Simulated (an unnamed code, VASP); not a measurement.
# HgSe: VASP beside the unnamed code

Aim: how closely do two programs agree when they are given the same cell, functional and k mesh? The cell is taken from a series of VASP runs on this material, whose earlier steps may have relaxed, scaled or displaced it; both programs get it as it stands.

Calculated with the unnamed code; plane waves, with VASP 6.6.1 beside it; zone-centre phonons at PBEsol.

## 1. The starting structure

The structure is cubic, space group F-43m (No. 216). The conventional cell has a = 6.206 Å, b = 6.206 Å, c = 6.206 Å, α = 90.00°, β = 90.00°, γ = 90.00°. Nearest to Hg lie 4 Se at 2.69 Å. Nearest to Se lie 4 Hg at 2.69 Å. Farther neighbours and most contacts between anions are not listed.

## 2. The unnamed code: zone-centre phonons, PBEsol

The unnamed code runs on its default PAW (the set named soft_2) files.

Second derivatives magnify differences that forces hide, and they need a tight electronic threshold.

Input file input.yaml:

```yaml
crystal:
  lattice:
    - [0.0, 3.1027696692, 3.1027696692]
    - [3.1027696692, 0.0, 3.1027696692]
    - [3.1027696692, 3.1027696692, 0.0]
  atoms:
    - { symbol: Hg, position: [0.0, 0.0, 0.0] }
    - { symbol: Se, position: [0.75, 0.75, 0.75] }
hamiltonian:
  xc: pbesol
  pseudopotentials: { kind: paw }
kpoints:
  mp_grid: { grid: [12, 12, 12] }
scf:
  occupations: { method: gaussian, width: 0.05 }
phonons:
  method: dfpt
  qpoints: [[0, 0, 0]]
```

The run is started by

```
$ dft run input.yaml --threads 4 --pin off --max-ram 9216MiB --backend cpu --events-out ev --progress --plain --runs-dir out
```

Numbers of over 12 decimals in the logs are rounded to 6 here.

The program printed:

```text
zone centre: on kpoints.mp_grid the ground state, and the responses unless they are solved on pairs of k-points, stand on 163 of the mesh's 1728 k-points, reduced under 8 symmetry operations, with k and −k counted as one. Each operation leaves every solved displacement unchanged or reverses it
Engine: dft, aarch64-unknown-linux-gnu
Pseudopotentials: kind: paw
Pseudopotential: Hg, paw, valence charge 20, recommended cutoff 420 eV (normal), Hg.paw
Pseudopotential: Se, paw, valence charge 16, recommended cutoff 420 eV (normal), Se.paw
Functional definition: PBEsol
  exchange = pbesol_x
  correlation = pbesol_c
Crystal: 2 atoms, lattice volume = 59.742 Å³
Basis set: ecut = 420 eV, 1211 PW (Γ), exchange–correlation on 60×60×60 points (8 copies of the dense FFT grid, shifted against one another)
Bands: 22, of which v1, the nominal top of the filled ones, is band 18 counted from 1 (17 counted from 0)
Symmetry: 24 space group operations
k-points: 163 of 1728 (irreducible under 8 space group operations, time reversal used)
Non-local potential: Hg, projectors of the file, l = 0: 3, l = 1: 2, l = 2: 2, l = 3: 1
Non-local potential: Se, projectors of the file, l = 0: 2, l = 1: 2, l = 2: 3, l = 3: 1
PAW form: soft (Blöchl's): semilocal exchange-correlation on the pseudo side does not see the compensation charge
PAW frozen core: Hg, regenerated for the run's functional, and the local potential with it (the file was generated under x = pbe(κ = 0.804, μ = 0.219515), c = pbe(β = 0.066725))
PAW frozen core: Se, regenerated for the run's functional, and the local potential with it (the file was generated under x = pbe(κ = 0.804, μ = 0.219515), c = pbe(β = 0.066725))
PAW one-centre angular grid: Hg, 590 points (default); XC on 64 Gauss nodes
PAW one-centre angular grid: Se, 590 points (default); XC on 64 Gauss nodes
Initial density: superposition of atomic densities (neutral atoms: chi_scale 0, normalization atom), corrected by the library's trained network
Initial wavefunctions: pseudopotential atomic-orbital guess
Functional: x = pbesol(κ = 0.804, μ = 0.123457), c = pbesol(β = 0.046)
SCF iter   1: F=—  HF=-19092.621381 eV  |F-HF|=—  |Δ(HF+E_count)|=         —  Δρ=3.40e-3  dr2=1.14e-2  ethr=1.77e-3  ⟨swp⟩=6.0  Hψ=15588  notcnv=0
preconditioner: auto → none  [insulator: Δε(μ)=0.297 eV  Ē_g=10.927 eV  σ=0.050 eV  W_gap=0.71  n_scr=14 (ndim 8)  ℏωp=20.4 eV  f_vac=0.212  D(μ)=0.05/eV (n_scr^D=0)  ε∞_Penn≈4.5]
SCF iter   2: F=—  HF=-19092.618987 eV  |F-HF|=—  |Δ(HF+E_count)|=   2.39e-3  Δρ=1.05e-3  dr2=4.99e-4  ethr=3.16e-5  ⟨swp⟩=2.0  Hψ=7009  notcnv=0
SCF iter   3: F=—  HF=-19092.619029 eV  |F-HF|=—  |Δ(HF+E_count)|=   4.21e-5  Δρ=5.34e-4  dr2=1.27e-4  ethr=1.38e-6  ⟨swp⟩=2.0  Hψ=5869  notcnv=0
SCF iter   4: F=—  HF=-19092.619090 eV  |F-HF|=—  |Δ(HF+E_count)|=   6.13e-5  Δρ=2.62e-4  dr2=4.05e-5  ethr=3.53e-7  ⟨swp⟩=2.0  Hψ=4891  notcnv=0
SCF iter   5: F=—  HF=-19092.619102 eV  |F-HF|=—  |Δ(HF+E_count)|=   1.17e-5  Δρ=5.64e-5  dr2=1.76e-6  ethr=1.12e-7  ⟨swp⟩=2.0  Hψ=4891  notcnv=0
SCF iter   6: F=—  HF=-19092.619107 eV  |F-HF|=—  |Δ(HF+E_count)|=   5.12e-6  Δρ=9.99e-6  dr2=5.20e-8  ethr=4.89e-9  ⟨swp⟩=2.0  Hψ=5054  notcnv=0
SCF iter   7: F=—  HF=-19092.619107 eV  |F-HF|=—  |Δ(HF+E_count)|=   1.39e-7  Δρ=1.12e-6  dr2=7.97e-10  ethr=1.44e-10  ⟨swp⟩=2.0  Hψ=5728  notcnv=0
SCF iter   8: F=—  HF=-19092.619107 eV  |F-HF|=—  |Δ(HF+E_count)|=   1.06e-9  Δρ=2.44e-7  dr2=2.38e-11  ethr=2.21e-12  ⟨swp⟩=2.1  Hψ=5632  notcnv=0
SCF iter   9: F=-19092.619107 eV  HF=-19092.619107 eV  |F-HF|=0.00e0  |Δ(HF+E_count)|=  3.27e-11  Δρ=1.12e-8  dr2=4.96e-14  ethr=1.00e-12  ⟨swp⟩=5.9  Hψ=15128  notcnv=0
SCF 1 converged in 9 iterations: F = -19092.619107 eV  dr2 = 4.96e-14
  greatest PAW one-centre occupation: 1.000 electrons in one spin orbital (limit 2), on the Hg atom at site 0 (counted from 0), in its partial waves of l = 0
DFPT response loops at Γ: preconditioner auto → none (partly filled bands, converged f_vac=0.204); β = 0.50; Broyden in place of MSR1
SCF converged after 9 iterations
Free energy (F): -19092.619107 eV
Harris-Foulkes:  -19092.619107 eV  (|F-HF|=0.00e0)
Internal energy: -19092.619050 eV  (E = F + TS)
E sigma→0 (E₀):  -19092.619079 eV
Entropy (-TS):   -0.000057 eV (-0.029 meV/atom)
Fermi energy:    7.767034 eV
--- Per-component energies (eV) ---
  E_band       = -903.330506
  E_kinetic    = 720.274236
  E_local      = -5924.018838  (includes V_loc(G=0)·N_el)
  E_nonlocal   = -515.330749
  E_hartree    = 2699.700163
  E_xc         = -320.858069
  E_vxc        = -357.920830  (∫ρ·V_xc dr)
  E_paw        = -11668.676585  (= ΣΔE_a)
  E_vpaw       = -225.734939  (= ΣTr[D̂ρ^β])
  E_aug_tail   = 0.000291  (compensation charges beyond the density's cutoff)
  E_ewald      = -4085.046601
  E_core_change = 1.337102  (= ΣΔE_core)
  E_smearing   = -0.000057  (= −TS)
  E_closure    = 0.000000  (closes the sum)
  Σ components = -19092.619107   (vs F -19092.619107, Δ=0.00e0)
--- Band table (eV; the first three rows and the last of 163) ---
  k-point 0: bands = [... 14 lower, 1.5784, 6.6504, 7.7473, 7.7473, 7.7473, 13.2480, 13.2480, 13.2480]
  k-point 1: bands = [... 14 lower, 1.5773, 6.2323, 7.6816, 7.6816, 8.0562, 13.0169, 13.3427, 13.3427]
  k-point 2: bands = [... 14 lower, 1.5763, 5.4548, 7.5095, 7.5095, 8.4799, 12.7974, 13.5732, 13.5732]
  k-point 162: bands = [... 14 lower, 2.0987, 2.7564, 5.2868, 5.5335, 11.1560, 12.8171, 13.6869, 15.1260]
--- Phonons (Γ-DFPT): 2 representative perturbations + reference, on 163 of 1728 k-points (Σ response iterations 6) ---
  k mesh reduced under 8 symmetry operations, with k and −k counted as one. Each operation leaves every solved displacement unchanged or reverses it
  ASR residual: 8.670e-6 → 0.000e0 eV/Å²; symmetrization residual: 5.718e-6 eV/Å²
  ASR residual per site (eV/Å²): 8.67e-6 6.03e-6
  Γ frequencies (cm⁻¹): 0.00 0.00 0.00 113.50 113.50 113.50
  non-analytic LO–TO correction: not included (Born effective charges unavailable; polar crystals: no LO–TO splitting at Γ)
--- Phonons (arbitrary-q DFPT): 1 explicit q-point ---
  q = [0, 0, 0] (of the zone-centre solve; hermiticity 4.26e-6, symmetrization 6.07e-13): 0.00 0.00 0.00 113.50 113.50 113.50
  sum rule: each row above includes the acoustic sum rule's correction from the zone centre's row sums; it moved no ω² by more than (0.14 cm⁻¹)²
```

Elapsed: 16 s, on 4 threads of Arm Neoverse V1, shared host; peak memory 0.82 GiB.

## 3. VASP: zone-centre phonons, PBEsol

The same cell, functional, mesh and smearing now go to VASP, with its own data sets and cutoff.

Lines of VASP's logs that name or quote its potential files are left out.

Input file INCAR:

```
SYSTEM = HgSe
PREC = Accurate
ENCUT = 500
EDIFF = 1E-08
NELM = 100
ISMEAR = 0
SIGMA = 0.05
LREAL = .FALSE.
ALGO = Normal
GGA = PS
NBANDS = 15
LORBIT = 11
LWAVE = .FALSE.
LCHARG = .FALSE.
KPAR = 4
IBRION = 8
ISIF = 2
```

Input file POSCAR:

```
HgSe
1.0
    0.0000000000      3.1027696692      3.1027696692
    3.1027696692      0.0000000000      3.1027696692
    3.1027696692      3.1027696692      0.0000000000
Hg Se
1 1
Direct
    0.0000000000      0.0000000000      0.0000000000
    0.7500000000      0.7500000000      0.7500000000
```

Input file KPOINTS:

```
Automatic mesh
0
Gamma
12 12 12
0 0 0
```

PAW data sets: Hg and Se (PBE family, release 64).

The run is started by

```
$ mpirun -np 4 vasp_std
```

The program printed:

```text
[banner, memory and clock lines left out]
running    4 mpi-ranks, on    1 nodes
 distrk:  each k-point on    1 cores,    4 groups
 distr:  one band on    1 cores,    1 groups

 POSCAR found type information on POSCAR HgSe
 POSCAR found :  2 types and       2 ions
|                                                                             |
|               ----> ADVICE to this user running VASP <----                  |
|                                                                             |
|     You enforced a specific xc type in the INCAR file but a different       |
|     [... a line on the potential file left out ...]
|     I HOPE YOU KNOW WHAT YOU ARE DOING!                                     |
|                                                                             |

 LDA part: xc-table for (Slater+PW92), standard interpolation
 POSCAR, INCAR and KPOINTS ok, starting setup
 FFT: planning ... GRIDC
 FFT: planning ... GRID_SOFT
 FFT: planning ... GRID
 WAVECAR not read
 entering main loop
       N       E                     dE             d eps       ncg     rms          rms(c)
DAV:   1     0.106686903800E+03    0.10669E+03   -0.82625E+03  2176   0.103E+03
DAV:   2    -0.963927248787E+00   -0.10765E+03   -0.10087E+03  2517   0.246E+02
DAV:   3    -0.509473587415E+01   -0.41308E+01   -0.41180E+01  2580   0.492E+01
DAV:   4    -0.511201755088E+01   -0.17282E-01   -0.17281E-01  2678   0.333E+00
DAV:   5    -0.511211075098E+01   -0.93200E-04   -0.93200E-04  2755   0.219E-01    0.679E+00
DAV:   6    -0.481647858882E+01    0.29563E+00   -0.53408E-01  2937   0.108E+01    0.547E+00
DAV:   7    -0.480499527531E+01    0.11483E-01   -0.11011E-01  2349   0.249E+00    0.258E+00
DAV:   8    -0.480260214784E+01    0.23931E-02   -0.13258E-02  2594   0.146E+00    0.176E-01
DAV:   9    -0.480234210887E+01    0.26004E-03   -0.16131E-03  2643   0.588E-01    0.549E-02
DAV:  10    -0.480233263157E+01    0.94773E-05   -0.14693E-04  2531   0.148E-01    0.301E-02
DAV:  11    -0.480234072523E+01   -0.80937E-05   -0.45776E-05  2482   0.781E-02    0.258E-02
DAV:  12    -0.480233867434E+01    0.20509E-05   -0.81676E-06  2643   0.387E-02    0.706E-03
DAV:  13    -0.480233871171E+01   -0.37374E-07   -0.46847E-07  2496   0.479E-03    0.669E-03
DAV:  14    -0.480233876552E+01   -0.53806E-07   -0.36948E-08  2552   0.214E-03    0.266E-03
DAV:  15    -0.480233873967E+01    0.25847E-07   -0.84842E-08  2398   0.218E-03    0.140E-03
DAV:  16    -0.480233872625E+01    0.13423E-07   -0.15868E-08  2041   0.147E-03    0.691E-04
DAV:  17    -0.480233871790E+01    0.83489E-08   -0.12991E-08  1452   0.957E-04
   1 F= -.48023387E+01 E0= -.48023101E+01  d E =-.571515E-04
 Linear response reoptimize wavefunctions to high precision
DAV:   1    -0.480233871532E+01    0.25750E-08   -0.18028E-09  1955   0.337E-04
DAV:   2    -0.480233871530E+01    0.25693E-10   -0.92147E-11  1185   0.683E-05
 Linear response DOF=           2
 Linear response progress:
  Degree of freedom:   1/  2
       N       E                     dE             d eps       ncg     rms          rms(c)
RMM:   1    -0.380155876732E+00   -0.38016E+00   -0.15373E-01 13645   0.276E+00
RMM:   2    -0.378495318173E+00    0.16606E-02   -0.18030E-03 12723   0.302E-01    0.119E-01
RMM:   3    -0.377989438385E+00    0.50588E-03   -0.48904E-05 13643   0.425E-02    0.726E-02
RMM:   4    -0.377450340227E+00    0.53910E-03   -0.54881E-05 13719   0.433E-02    0.106E-02
RMM:   5    -0.377452123033E+00   -0.17828E-05   -0.25444E-06 14386   0.961E-03    0.110E-03
RMM:   6    -0.377446452063E+00    0.56710E-05   -0.61856E-08 14412   0.137E-03    0.651E-04
RMM:   7    -0.377445891839E+00    0.56022E-06   -0.38463E-08 13900   0.966E-04    0.113E-04
RMM:   8    -0.377446368740E+00   -0.47690E-06    0.15574E-09 14273   0.207E-04    0.642E-05
RMM:   9    -0.377446381897E+00   -0.13157E-07    0.22415E-09 13942   0.114E-04    0.958E-06
RMM:  10    -0.377446413350E+00   -0.31453E-07    0.59819E-09 14909   0.308E-05    0.227E-06
RMM:  11    -0.377446419949E+00   -0.65985E-08    0.61136E-09 12687   0.187E-05    0.793E-07
 first order change of Fermi-energy  -0.10479E-03
 force on displaced ion       1 direction 1 :  -2.837   0.000   0.000
 Linear response progress:
  Degree of freedom:   2/  2
       N       E                     dE             d eps       ncg     rms          rms(c)
RMM:   1    -0.822754911125E-01   -0.82275E-01    0.85480E-02 20653   0.140E+00
RMM:   2    -0.829062252887E-01   -0.63073E-03   -0.13623E-03 12884   0.267E-01    0.136E-01
RMM:   3    -0.829413890552E-01   -0.35164E-04   -0.42774E-05 13724   0.418E-02    0.775E-02
RMM:   4    -0.830975411962E-01   -0.15615E-03   -0.37847E-05 13707   0.384E-02    0.837E-03
RMM:   5    -0.831198683363E-01   -0.22327E-04   -0.11916E-06 13927   0.608E-03    0.207E-03
RMM:   6    -0.831175435814E-01    0.23248E-05   -0.11863E-08 13962   0.144E-03    0.542E-04
RMM:   7    -0.831183106814E-01   -0.76710E-06   -0.92963E-09 13753   0.811E-04    0.130E-04
RMM:   8    -0.831183674049E-01   -0.56724E-07   -0.44369E-09 13282   0.184E-04    0.324E-05
RMM:   9    -0.831184122073E-01   -0.44802E-07    0.82147E-10 13354   0.669E-05    0.148E-05
RMM:  10    -0.831184793977E-01   -0.67190E-07    0.17374E-09 14067   0.213E-05    0.352E-06
RMM:  11    -0.831184819903E-01   -0.25925E-08   -0.45504E-09 12412   0.101E-05    0.900E-07
 first order change of Fermi-energy   0.29769E-03
 force on displaced ion       2 direction 1 :  -2.839   0.000   0.000
 Linear response finished
```

From OUTCAR (step 3):

```text
ion  position               nearest neighbor table
   1  0.000  0.000  0.000-   2 2.69   2 2.69   2 2.69   2 2.69
   2  0.750  0.750  0.750-   1 2.69   1 2.69   1 2.69   1 2.69

  LATTYP: Found a face centered cubic cell.
 ALAT       =     6.2055393384

 Subroutine GETGRP returns: Found 24 space group operations
 (whereof 24 operations were pure point group operations)

The static configuration has the point symmetry T_d .

 Found     72 irreducible k-points:

   k-points           NKPTS =     72   k-points in BZ     NKDIM =     72   number of bands    NBANDS=     15

   dimension x,y,z NGX =    32 NGY =   32 NGZ =   32
   dimension x,y,z NGXF=    64 NGYF=   64 NGZF=   64

   ENCUT  =  500.0 eV  36.75 Ry    6.06 a.u.   8.00  8.00  8.00*2*pi/ulx,y,z

   NELECT =      18.0000    total number of electrons

 k-points in reciprocal lattice and weights: Automatic mesh
   0.00000000  0.00000000  0.00000000       0.001
   0.08333333  0.00000000  0.00000000       0.005
   0.16666667  0.00000000  0.00000000       0.005
   0.25000000  0.00000000  0.00000000       0.005
   0.33333333  0.00000000  0.00000000       0.005
   0.41666667  0.00000000  0.00000000       0.005
   0.50000000  0.00000000  0.00000000       0.002
   0.08333333  0.08333333  0.00000000       0.003
   0.16666667  0.08333333  0.00000000       0.014
[...]
-0.33333333  0.50000000  0.16666667       0.007
  -0.25000000  0.50000000  0.25000000       0.003

 average (electrostatic) potential at core
       1 -41.5447       2 -56.8644

  Total       -0.5262984     -0.5262984     -0.5262984      0.0000000     -0.0000000     -0.0000000
  in kB      -14.1144524    -14.1144524    -14.1144524      0.0000000     -0.0000000     -0.0000000
  external PRESSURE =     -14.1144524 kB  Pullay stress =       0.0000000 kB

  energy-cutoff  :      500.00
  volume of cell :       59.74
      direct lattice vectors                 reciprocal lattice vectors
     0.000000000  3.102769669  3.102769669    -0.161146348  0.161146348  0.161146348
     3.102769669  0.000000000  3.102769669     0.161146348 -0.161146348  0.161146348
     3.102769669  3.102769669  0.000000000     0.161146348  0.161146348 -0.161146348

 POSITION                                       TOTAL-FORCE (eV/Angst)
 -----------------------------------------------------------------------------------
      0.00000      0.00000      0.00000        -0.000000      0.000000     -0.000000
      4.65415      4.65415      4.65415         0.000000     -0.000000      0.000000
 -----------------------------------------------------------------------------------
    total drift:                               -0.000000     -0.000000     -0.000000

 Eigenvectors and eigenvalues of the dynamical matrix
 ----------------------------------------------------

   1 f  =    3.498914 THz    21.984323 2PiTHz  116.711199 cm-1    14.470338 meV
             X         Y         Z           dx          dy          dz
      0.000000  0.000000  0.000000    -0.531346    0.000000    0.000000
      4.654155  4.654155  4.654155     0.847155    0.000000    0.000000

   2 f  =    3.498914 THz    21.984323 2PiTHz  116.711199 cm-1    14.470338 meV
             X         Y         Z           dx          dy          dz
      0.000000  0.000000  0.000000     0.000000    0.531346    0.000000
      4.654155  4.654155  4.654155     0.000000   -0.847155    0.000000

   3 f  =    3.498914 THz    21.984323 2PiTHz  116.711199 cm-1    14.470338 meV
             X         Y         Z           dx          dy          dz
      0.000000  0.000000  0.000000     0.000000    0.000000   -0.531346
      4.654155  4.654155  4.654155     0.000000    0.000000    0.847155

   4 f/i=    0.000485 THz     0.003049 2PiTHz    0.016187 cm-1     0.002007 meV
             X         Y         Z           dx          dy          dz
      0.000000  0.000000  0.000000     0.000000   -0.847155    0.000000
      4.654155  4.654155  4.654155     0.000000   -0.531346    0.000000

   5 f/i=    0.000485 THz     0.003049 2PiTHz    0.016187 cm-1     0.002007 meV
             X         Y         Z           dx          dy          dz
      0.000000  0.000000  0.000000     0.000000    0.000000    0.847155
      4.654155  4.654155  4.654155     0.000000    0.000000    0.531346

   6 f/i=    0.000485 THz     0.003049 2PiTHz    0.016187 cm-1     0.002007 meV
             X         Y         Z           dx          dy          dz
      0.000000  0.000000  0.000000    -0.847155    0.000000    0.000000
      4.654155  4.654155  4.654155    -0.531346    0.000000    0.000000

 ELASTIC MODULI CONTR FROM IONIC RELAXATION (kBar)
 Direction    XX          YY          ZZ          XY          YZ          ZX
 --------------------------------------------------------------------------------
 XX          -0.0000     -0.0000     -0.0000     -0.0000     -0.0000     -0.0000
 YY          -0.0000     -0.0000     -0.0000     -0.0000     -0.0000      0.0000
 ZZ          -0.0000     -0.0000     -0.0000     -0.0000     -0.0000     -0.0000
 XY          -0.0000     -0.0000     -0.0000   -130.4729      0.0000      0.0000
 YZ          -0.0000     -0.0000     -0.0000      0.0000   -130.4729      0.0000
 ZX          -0.0000      0.0000     -0.0000      0.0000      0.0000   -130.4729
 --------------------------------------------------------------------------------
```

## 4. Comparison

Known differences besides the potentials themselves: the data sets hold 36 valence electrons in the unnamed code (default PAW (the set named soft_2) files) and 18 in VASP; the cutoff is 420 eV in the unnamed code and 500 eV in VASP; the unnamed code makes its cores anew for this functional, VASP keeps those of its PBE data sets; VASP leaves aspherical gradient terms in its spheres out (LASPH is not set), the unnamed code keeps them. Total energies have different zeros and are not compared.

Compared:

```
                  quantity  unnamed  VASP  difference
optical mode 1 to 3 (cm⁻¹)   113.5  116.7     -2.75 %
```

Modes are paired by rising frequency and degeneracy, not by their patterns, so a pair may still set unlike modes beside each other.

## 5. Results

* r.m.s. difference of the optical zone-centre modes, each program's sorted by frequency (zone-centre phonons, PBEsol): 3.2 cm⁻¹
* difference in optical mode 1 to 3 (zone-centre phonons, PBEsol): -2.8 %

The r.m.s. difference of the optical zone-centre modes, each program's sorted by frequency is 3.2 cm⁻¹ (zone-centre phonons, PBEsol). Among the rows given in per cent, the largest difference of the zone-centre phonons, PBEsol pair is in optical mode 1 to 3, -2.8 %. Such differences can come from data sets, numerical settings and the points named under the comparisons, not from the functional's error against experiment.

[Lines on the potential files, build, host, timing and source positions are cut from VASP's logs without a mark.]

[Logs are printed without paths, hosts, clocks, repeated set-up lines and the standing remarks that a program may print on its own settings, such as how far it seeks lower states.]

[Hosts, paths, dates, database ids (printed as entryN), source tags and the programs' standing remarks are cut or masked in the printed files.]
